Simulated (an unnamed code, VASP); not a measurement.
# InTe in two plane-wave programs, part 2 of 2

Aim: how closely do two programs agree when they are given the same cell, functional and k mesh? Of the first pair: The structure shown is the start of the unnamed-code relaxation below; VASP solves that cell, so the two are compared at the walk's first step.

VASP 6.6.1 and the unnamed code.

So far: The starting structure; the unnamed code: relaxation, LDA; VASP: single point, LDA, start cell, pair 1.

### 3. VASP: single point, LDA, start cell, pair 1 (continued)

Level of this step: LDA; plane waves and PAW (Te, In_d) (VASP).

Numbers of over 12 decimals in the logs are rounded to 6 here.

Parts of OUTCAR (step 3):

```text
ion  position               nearest neighbor table
   1  0.592  0.408  0.260-   4 2.74   3 2.95   3 2.95
   2  0.175  0.825  0.368-   3 2.74   4 2.95   4 2.95
   3  1.000  1.000  0.314-   2 2.74   4 2.91   1 2.95   1 2.95   4 3.98   4 3.98
   4  0.767  0.233  0.315-   1 2.74   3 2.91   2 2.95   2 2.95   3 3.98   3 3.98

  LATTYP: Found a base centered orthorhombic cell.
 ALAT       =     4.3641296628
 B/A-ratio  =     2.8554270590
 C/A-ratio  =     6.9599918762

 Subroutine GETGRP returns: Found  4 space group operations
 (whereof  2 operations were pure point group operations)

The static configuration has the point symmetry C_1h.
 The point group associated with its full space group is C_2h.

 Found     13 irreducible k-points:

   k-points           NKPTS =     13   k-points in BZ     NKDIM =     13   number of bands    NBANDS=     25

   dimension x,y,z NGX =    48 NGY =   48 NGZ =  200
   dimension x,y,z NGXF=    96 NGYF=   96 NGZF=  400

   ENCUT  =  400.0 eV  29.40 Ry    5.42 a.u.  10.77 10.77 49.53*2*pi/ulx,y,z

   NELECT =      38.0000    total number of electrons

 k-points in reciprocal lattice and weights: Automatic mesh
   0.00000000  0.00000000  0.00000000       0.028
   0.16666667  0.00000000  0.00000000       0.111
   0.33333333  0.00000000  0.00000000       0.111
   0.50000000  0.00000000  0.00000000       0.056
   0.16666667  0.16666667  0.00000000       0.056
   0.33333333  0.16666667  0.00000000       0.111
   0.50000000  0.16666667  0.00000000       0.111
  -0.33333333  0.16666667  0.00000000       0.111
  -0.16666667  0.16666667  0.00000000       0.056
   0.33333333  0.33333333  0.00000000       0.056
   0.50000000  0.33333333  0.00000000       0.111
  -0.33333333  0.33333333  0.00000000       0.056
   0.50000000  0.50000000  0.00000000       0.028

 dipolmoment           0.000000      0.000000      0.000004 electrons x Angstroem

 average (electrostatic) potential at core
       1 -98.0996       2 -98.0996       3-104.1304       4-104.1303

 E-fermi :  -3.1272

 k-point     1 :       0.0000    0.0000    0.0000
  band No.  band energies     occupation
    ...
     15      -6.4690      2.00000
     16      -5.0224      2.00000
     17      -4.9867      2.00000
     18      -4.2501      2.00000
     19      -3.9701      2.00000
     20      -2.2734      0.00000
     21      -2.1480      0.00000
     22      -0.4315      0.00000
     23      -0.0988      0.00000
     24       0.8000      0.00000
    ...

 k-point     2 :       0.1667    0.0000    0.0000
  band No.  band energies     occupation
    ...
     15      -6.2646      2.00000
     16      -5.7700      2.00000
     17      -5.1008      2.00000
     18      -4.5554      2.00000
     19      -4.1781      2.00000
     20      -2.1503      0.00000
     21      -1.4115      0.00000
     22      -1.1933      0.00000
     23       0.7070      0.00000
     24       0.9760      0.00000
    ...

 k-point     3 :       0.3333    0.0000    0.0000
  band No.  band energies     occupation
    ...
     15      -6.4184      2.00000
     16      -5.6941      2.00000
     17      -5.4683      2.00000
     18      -5.0356      2.00000
     19      -4.3931      2.00000
     20      -2.1089      0.00000
     21      -1.7968      0.00000
     22      -0.4643      0.00000
     23       0.3680      0.00000
     24       0.8771      0.00000
    ...

  Total       -3.2668179     -2.2959604      0.9030626      0.3875341     -0.8014174      2.2883890
  in kB       -6.3371322     -4.4538157      1.7518047      0.7517575     -1.5546284      4.4391283
  external PRESSURE =      -3.0130477 kB  Pullay stress =       0.0000000 kB

  energy-cutoff  :      400.00
  volume of cell :      825.93
      direct lattice vectors                 reciprocal lattice vectors
     6.601770000  0.000000000  0.000000000     0.151474529  0.189738263  0.000000000
    -5.159306000  4.118850000  0.000000000     0.000000000  0.242786215  0.000000000
     0.000000000  0.000000000 30.374307000     0.000000000  0.000000000  0.032922562

 POSITION                                       TOTAL-FORCE (eV/Angst)
 -----------------------------------------------------------------------------------
      1.80453      1.68004      7.90429        -0.694110      0.243084     -0.274242
     -3.10666      3.39999     11.19145         0.694110     -0.243084      0.274242
      1.44246      4.11885      9.52491        -0.158036      0.055346     -0.911417
      3.85717      0.96119      9.57082         0.158036     -0.055346      0.911417
 -----------------------------------------------------------------------------------
    total drift:                                0.000017      0.000344      0.000179

  FREE ENERGIE OF THE ION-ELECTRON SYSTEM (eV)
  ---------------------------------------------------
  free  energy   TOTEN  =       -14.1482199531 eV

  energy  without entropy=      -14.1482197309  energy(sigma->0) =      -14.14821984

 vacuum level on the upper side and lower side of the slab         1.661         1.661

 total charge
# of ion       s       p       d       tot
------------------------------------------
    1        1.386   2.005   0.020   3.411
    2        1.386   2.005   0.020   3.411
    3        0.901   0.612   9.862  11.376
    4        0.901   0.612   9.862  11.376
--------------------------------------------------
tot          4.575   5.234  19.765  29.574

[... 3 further parts left out ...]
```

### 4. Differences

Known differences besides the potentials themselves: the unnamed code cuts the interaction across the vacuum, VASP repeats the sheet with a dipole correction (LDIPOL); the data sets hold 58 valence electrons in the unnamed code (on its default PAW (the set named soft_2) files) and 38 in VASP; the cutoff is 420 eV in the unnamed code and 400 eV in VASP; VASP's log shows a relativistic correction to its local exchange, the unnamed code's none. Total energies have different zeros and are not compared.

Forces (eV/Å; atoms numbered as in POSCAR):

```csv
atom,"unnamed code x, y, z","VASP x, y, z"
Te1,"-0.685, 0.240, -0.251","-0.694, 0.243, -0.274"
Te2,"0.685, -0.240, 0.251","0.694, -0.243, 0.274"
In3,"-0.139, 0.049, -0.907","-0.158, 0.055, -0.911"
In4,"0.139, -0.049, 0.907","0.158, -0.055, 0.911"
```

The forces differ by 13 meV/Å r.m.s., which is 2.7 % of the r.m.s. force of 0.496 eV/Å (both taken over all components). Where the cell holds vacuum, a pressure given here is an average over it and none of the material.

### 5. The unnamed code: relaxation, LDA

This run makes the geometry at which the two programs are then compared.

The structure compared here is the end of the unnamed-code relaxation.

This is the run of step 2 again, met here at its other cell.

### 6. VASP: single point, LDA, relaxed cell, pair 2

The same cell, functional (in two slightly different forms), mesh and smearing now go to VASP, with its own data sets.

File INCAR:

```
SYSTEM = InTe
PREC = Accurate
ENCUT = 400
EDIFF = 1E-06
NELM = 120
ISMEAR = -1
SIGMA = 0.05
LREAL = .FALSE.
ALGO = Normal
GGA = PW92
NBANDS = 25
LORBIT = 11
LWAVE = .FALSE.
LCHARG = .FALSE.
ISIF = 2
LDIPOL = .TRUE.
IDIPOL = 3
DIPOL = 0.5 0.5 0.314
LVHAR = .TRUE.
LASPH = .TRUE.
GGA_COMPAT = .FALSE.
EFERMI = MIDGAP
NELMDL = -8
```

File POSCAR:

```
InTe
1.0
    5.9627470763      0.1564478619      0.0000000000
   -4.5622996267      3.8424277151      0.0000000000
    0.0000000000      0.0000000000     30.3743074092
Te In
2 2
Direct
    0.5970244095      0.4029755905      0.2534599459
    0.1696127405      0.8303872595      0.3752206602
    0.0023916124      0.9976083876      0.3038725658
    0.7642455376      0.2357544624      0.3248080403
```

File KPOINTS:

```
Automatic mesh
0
Gamma
6 6 1
0 0 0
```

Potentials, in the order of the species: Te and In_d (LDA family, release 64).

On the command line:

```bash
> mpirun -np 1 vasp_std
```

Output:

```text
[banner, memory and clock lines left out]
running    1 mpi-ranks, on    1 nodes
[...]
[... a notice as in an earlier step ...]

 LDA part: xc-table for (Slater(with rela. corr.)+PW92), standard interpolation
 POSCAR, INCAR and KPOINTS ok, starting setup
[...]
entering main loop
       N       E                     dE             d eps       ncg     rms          rms(c)
DAV:   1     0.234739391053E+03    0.23474E+03   -0.12482E+04   858   0.878E+02
DAV:   2     0.691491028188E+01   -0.22782E+03   -0.22523E+03   784   0.258E+02
DAV:   3    -0.141602029028E+02   -0.21075E+02   -0.21007E+02   834   0.985E+01
DAV:   4    -0.149266177801E+02   -0.76641E+00   -0.76589E+00   906   0.225E+01
[...]
DAV:  24    -0.146214717254E+02   -0.22311E-05   -0.19915E-08   527   0.111E-03    0.321E-04
DAV:  25    -0.146214730936E+02   -0.13682E-05   -0.23451E-08   547   0.540E-04    0.272E-04
DAV:  26    -0.146214738358E+02   -0.74219E-06   -0.20487E-09   518   0.322E-04
   1 F= -.14621474E+02 E0= -.14621474E+02  d E =-.428141E-06
```

From OUTCAR (step 6):

```text
  Total        0.0798729      0.1061203      0.0314406      0.0104771      0.0232166     -0.0662932
  in kB        0.1783316      0.2369341      0.0701973      0.0233922      0.0518355     -0.1480124
  external PRESSURE =       0.1618210 kB  Pullay stress =       0.0000000 kB

 POSITION                                       TOTAL-FORCE (eV/Angst)
 -----------------------------------------------------------------------------------
      1.72141      1.64181      7.69867         0.020308     -0.007112     -0.020294
     -2.77712      3.21724     11.39707        -0.020308      0.007112      0.020294
     -4.53713      3.83361      9.22992        -0.014493      0.005076      0.006385
      3.48142      1.02543      9.86582         0.014493     -0.005076     -0.006385
 -----------------------------------------------------------------------------------
    total drift:                               -0.000127      0.000045      0.000025

  FREE ENERGIE OF THE ION-ELECTRON SYSTEM (eV)
  ---------------------------------------------------
  free  energy   TOTEN  =       -14.6214738358 eV

  energy  without entropy=      -14.6214734077  energy(sigma->0) =      -14.62147362

[... 1 part as in an earlier step ...]

[... 2 further parts left out ...]
[key lines of the parts left out:]
E-fermi :  -2.7003
```

### 7. Differences

What differs besides the data sets and the points named for the pairs above, as far as they apply: the data sets hold 58 valence electrons in the unnamed code (on its default PAW (the set named soft_2) files) and 38 in VASP. Total energies have different zeros and are not compared.

Compared:

```csv
quantity,unnamed code,VASP,difference
gap on the k mesh (eV),1.284,1.281,+0.003
```

The largest component of a force difference here is 31 meV/Å. A gap on the mesh is an upper bound, since the band edges may lie between its points. Where the cell holds vacuum, a pressure given here is an average over it and none of the material.

### 8. What the set-up changes

Further runs change the set-up of one program: the unnamed code's method, potentials or start, or VASP's data sets, cutoff or form of LDA. The table gives the unnamed code less VASP for each quantity, since a change that brings one quantity closer may part another.

```csv
run,r.m.s. force difference (meV/Å),gap on the k mesh (eV)
as above,15,0.0032
VASP with the data sets Te and In_sv_GW and a cutoff of 520 eV,15,-0.0029
```

### 9. What came out

```yaml
r_m_s_force_difference_single_point_lda_start_cell_pair_1: 2.7 % of the r.m.s. force
r_m_s_force_difference_single_point_lda_relaxed_cell_pair_2: 15 meV/Å
```

In words: The r.m.s. force difference is 15 meV/Å (single point, LDA, relaxed cell, pair 2), beyond the 12 meV/Å picked in this series as the mark of a large difference. The data sets hold unlike numbers of valence electrons (58 in the unnamed code and 38 in VASP), so part of the differences may come from the potentials. Single point, LDA, relaxed cell, pair 2, VASP with the data sets Te and In_sv_GW and a cutoff of 520 eV: the difference in gap on the k mesh goes from 0.0032 to -0.0029 eV. Such differences can come from data sets, numerical settings and the points named under the comparisons, not from the functional's error against experiment.

[Lines on the potential files, build, host, timing and source positions are cut from VASP's logs without a mark.]

[Logs are printed without paths, hosts, clocks, repeated set-up lines and the standing remarks that a program may print on its own settings, such as how far it seeks lower states.]

[Hosts, paths, dates, database ids (printed as entryN), source tags and the programs' standing remarks are cut or masked in the printed files.]

[VASP runs that did not converge can be left out without a line of their own.]
